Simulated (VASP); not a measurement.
# Ga on the In site in a supercell of InP, part 2 of 2

Aim: the formation energy and local structure of Ga on the In site in InP. The start is a cell from a database of measured crystal structures.

VASP 6.6.1, plane waves and PAW; the level of theory is named at each step.

So far. Step 6 (Reference P): The run ended after 23 ionic steps, 0.090 eV below its first step, once forces and stress met EDIFFG = -0.02. Step 6 (Reference P): Energy at zero smearing: -23.04612 eV.

The database entry behind the starting cell differs from later determinations by our own check (0.1 to 0.3 % short, probably kX units), so it need not match the best structure at ambient conditions.

### 7. Relaxing the defect

This step: PBEsol; plane waves and PAW (Ga, In, P) (VASP 6.6.1).

System of this step: In26GaP27. The cell holds 54 atoms: 1 Ga, 26 In and 27 P. Its edges and angles: a = 12.581 Å, b = 12.581 Å, c = 12.581 Å, α = 60.0°, β = 60.0°, γ = 60.0°. It derives from InP. Nearest the centre at fractional (0.000, 0.000, 0.000): Ga1 at 0.02 Å, P48 at 2.58 Å, P52 at 2.59 Å, P36 at 2.59 Å, P54 at 2.61 Å, In2 at 4.19 Å, In3 at 4.19 Å, In4 at 4.19 Å.

Atoms within 3.3 Å of the defect's centre start slightly displaced, with symmetry off, so that a distortion can develop. The atoms relax at the host's fixed cell.

Input file INCAR:

```
SYSTEM = In26GaP27
PREC = Normal
ENCUT = 300
EDIFF = 1E-05
NELM = 120
ISMEAR = 0
SIGMA = 0.05
LREAL = Auto
ALGO = Fast
GGA = PS
NBANDS = 152
LORBIT = 11
LWAVE = True
LCHARG = .TRUE.
KPAR = 4
NCORE = 2
LASPH = .TRUE.
IBRION = 2
NSW = 50
ISIF = 2
EDIFFG = -0.03
POTIM = 0.4
MAXMIX = 40
ISYM = 0
```

Input file POSCAR:

```
In26GaP27
1.0
    0.0000000000      8.8963177857      8.8963177857
    8.8963177857      0.0000000000      8.8963177857
    8.8963177857      8.8963177857      0.0000000000
Ga In P
1 26 27
Direct
    0.0006450800      0.0015145400      0.9989094400
    0.0000000000      0.0000000000      0.3333333300
    0.0000000000      0.0000000000      0.6666666700
    0.0000000000      0.3333333300      0.0000000000
    0.0000000000      0.3333333300      0.3333333300
    0.0000000000      0.3333333300      0.6666666700
    0.0000000000      0.6666666700      0.0000000000
    0.0000000000      0.6666666700      0.3333333300
    0.0000000000      0.6666666700      0.6666666700
    0.3333333300      0.0000000000      0.0000000000
    0.3333333300      0.0000000000      0.3333333300
    0.3333333300      0.0000000000      0.6666666700
    0.3333333300      0.3333333300      0.0000000000
    0.3333333300      0.3333333300      0.3333333300
    0.3333333300      0.3333333300      0.6666666700
    0.3333333300      0.6666666700      0.0000000000
    0.3333333300      0.6666666700      0.3333333300
    0.3333333300      0.6666666700      0.6666666700
    0.6666666700      0.0000000000      0.0000000000
    0.6666666700      0.0000000000      0.3333333300
    0.6666666700      0.0000000000      0.6666666700
    0.6666666700      0.3333333300      0.0000000000
    0.6666666700      0.3333333300      0.3333333300
    0.6666666700      0.3333333300      0.6666666700
    0.6666666700      0.6666666700      0.0000000000
    0.6666666700      0.6666666700      0.3333333300
    0.6666666700      0.6666666700      0.6666666700
    0.2500000000      0.2500000000      0.2500000000
    0.2500000000      0.2500000000      0.5833333300
    0.2500000000      0.2500000000      0.9166666700
    0.2500000000      0.5833333300      0.2500000000
    0.2500000000      0.5833333300      0.5833333300
    0.2500000000      0.5833333300      0.9166666700
    0.2500000000      0.9166666700      0.2500000000
    0.2500000000      0.9166666700      0.5833333300
    0.2520036600      0.9167572000      0.9122584200
    0.5833333300      0.2500000000      0.2500000000
    0.5833333300      0.2500000000      0.5833333300
    0.5833333300      0.2500000000      0.9166666700
    0.5833333300      0.5833333300      0.2500000000
    0.5833333300      0.5833333300      0.5833333300
    0.5833333300      0.5833333300      0.9166666700
    0.5833333300      0.9166666700      0.2500000000
    0.5833333300      0.9166666700      0.5833333300
    0.5833333300      0.9166666700      0.9166666700
    0.9166666700      0.2500000000      0.2500000000
    0.9166666700      0.2500000000      0.5833333300
    0.9172234400      0.2507339600      0.9173617400
    0.9166666700      0.5833333300      0.2500000000
    0.9166666700      0.5833333300      0.5833333300
    0.9166666700      0.5833333300      0.9166666700
    0.9150037000      0.9133206800      0.2516240800
    0.9166666700      0.9166666700      0.5833333300
    0.9210736000      0.9112562200      0.9139898300
```

Input file KPOINTS:

```
Automatic mesh
0
Gamma
2 2 2
0 0 0
```

The projector-augmented-wave data sets are Ga, In and P (PBE family, release 64).

Run with:

```
mpirun -np 8 vasp_std
```

Run time: 9.8 min. Hardware: 8 MPI ranks of Intel Xeon Platinum 8259CL at 2.50GHz (Skylake/Cascade Lake), shared host; peak memory 4.4 GiB.

The data sets Ga and In keep the semicore shell frozen, which is cheaper and a little less accurate.

Step by step:

| step | energy less that of the first step (eV) | largest force (eV/Å) |
| --- | --- | --- |
| 1 | 0.0000 | 1.4748 |
| 2 | -0.2260 | 0.9784 |
| 3 | -0.3750 | 0.5210 |
| 4 | -0.4395 | 0.3293 |
| 5 | -0.4540 | 0.2466 |
| 6 | -0.4542 | 0.2283 |
| 7 | -0.4674 | 0.0562 |
| 8 | -0.4687 | 0.0653 |
| 9 | -0.4687 | 0.0515 |
| 10 | -0.4700 | 0.0297 |

The atoms that moved most (Å):

| atom | dx | dy | dz | length |
| --- | --- | --- | --- | --- |
| P54 | 0.142 | 0.070 | 0.092 | 0.183 |
| P52 | -0.074 | -0.085 | 0.122 | 0.166 |
| P36 | 0.114 | -0.065 | -0.097 | 0.163 |
| P48 | -0.095 | 0.074 | -0.094 | 0.153 |
| In2 | -0.028 | -0.027 | -0.009 | 0.040 |
| In19 | -0.011 | 0.026 | 0.026 | 0.039 |
| In10 | -0.007 | -0.023 | -0.023 | 0.033 |
| In6 | 0.004 | 0.023 | -0.023 | 0.033 |

This step gave:

| Quantity | Value |
| --- | --- |
| electronic cycles | 79 |
| electrons | 216 |
| free energy (TOTEN) | -244.7453 eV |
| Fermi energy | 3.602 eV |

Valence density in the ac plane at fractional y = 0.000, through the centre, with atoms of Ga and In within 0.45 Å of it. It is the smooth field of the valence electrons, not physical close to the nuclei.

Ten even steps from '0' (-0.05 e/Å³) to '9' (0.54 e/Å³), each cell a mean:
```
12455555542101344444442101344555553
44456788764322345678754323345788765
33234689975322234689874322234689975
32112357875321112357875321112357875
31111124565321111124564321111124554
32111112344321111112344321111123344
23211112332222211112322232211122321
01332222331002322223320012322223320
01244444443101344444442002344444432
32345678764333345677754323346787654
32223579975332234689875322234689864
21112246875321112357875321112367864
21111123565321111124554321111234554
32111112344332111112344321111123444
23211112332222211112332232111122322
02332222331002322222321012322223320
01244444443101344444442002344444431
32345678764332345677754323345777654
32233579975332234689875322335799864
32112246875321112357875321122468975
31111123565321111124564321111235765
32111112344322111112344321111123565
43211112332222211112332232211123443
13432223331002322222321012332223431
```
Columns run along a (12.6 Å), rows up along c (12.6 Å). Atoms in or near the plane, at fractional coordinates: Ga at (0.00, 0.00), In at (0.00, 0.33), In at (0.00, 0.67), In at (0.33, 0.00), In at (0.33, 0.33), In at (0.33, 0.67), In at (0.67, 0.00), In at (0.67, 0.33), In at (0.67, 0.67).

The run ended after 10 ionic steps, 0.470 eV below its first step, once the forces on the free atoms met EDIFFG = -0.03.

The 4 first neighbours (P) lie 2.57 Å from the site in the perfect crystal and 2.43 Å on average after the relaxation (-5.5 %).

### 8. Formation energies

This step: point defect, PBEsol; plane waves and PAW (VASP 6.6.1).

No new run; the numbers come from the runs before.

This step gave:

| Property | Result |
| --- | --- |
| formation energy of the neutral defect | -0.2508 eV |
| gap of the host | 0.4815 eV |
| host formation enthalpy | -0.1545 eV/atom |

The formation energy is the energy of the relaxed defect cell less that of the perfect cell, with each removed atom booked to its reference and each added atom taken from it.

References, in eV an atom: Ga -3.338 (crystal Cmce), In -2.971 (crystal I4/mmm) and P -5.762 (crystal Cmce). They were run at the supercell's cutoff and functional, without U, and count both elements from their own phases.

By charge state:

| charge | formation energy, Fermi level at the valence-band top (eV) | of which image charge (eV) | shift of the far core potentials (eV) | moment (μB) | largest move from the displaced start (Å) |
| --- | --- | --- | --- | --- | --- |
| 0 | -0.251 | 0.000 | -0.072 | no spin | 0.18 |

The potential shift aligns the single-particle levels and is not added to the energies; levels within 0.4 eV of an edge, or in cells whose shift exceeds 0.2 eV, are left out, since at this cell size they may be band states; some may be the defect's own.

### 9. Outcome

| Quantity | Value |
| --- | --- |
| formation energy at charge 0 | -0.251 eV |
| gap of the host | 0.482 eV |
| host formation enthalpy | -0.154 eV/atom |

Ga on the In site costs -0.25 eV with the Fermi level at the valence-band top, with every exchanged atom at the energy of its element. The 4 first neighbours (P) lie 2.57 Å from the site in the perfect crystal and 2.43 Å on average after the relaxation (-5.5 %). The neutral formation energy is negative against the pure elements. These references then lie outside the range where the host is stable, or the host takes the defect up of itself. The supercell of 54 atoms is small, so interactions between images remain.

[Lines on the potential files, build, host, timing and source positions are cut from VASP's logs without a mark.]

[Logs are printed without paths, hosts, clocks, repeated set-up lines and the standing remarks that a program may print on its own settings, such as how far it seeks lower states.]

[Hosts, paths, dates, database ids (printed as entryN), source tags and the programs' standing remarks are cut or masked in the printed files.]

[Runs that stopped without an error message from VASP are left out.]

[In band tables of VASP the shares of atoms and orbitals are scaled to a sum of 1 inside the atoms' spheres.]
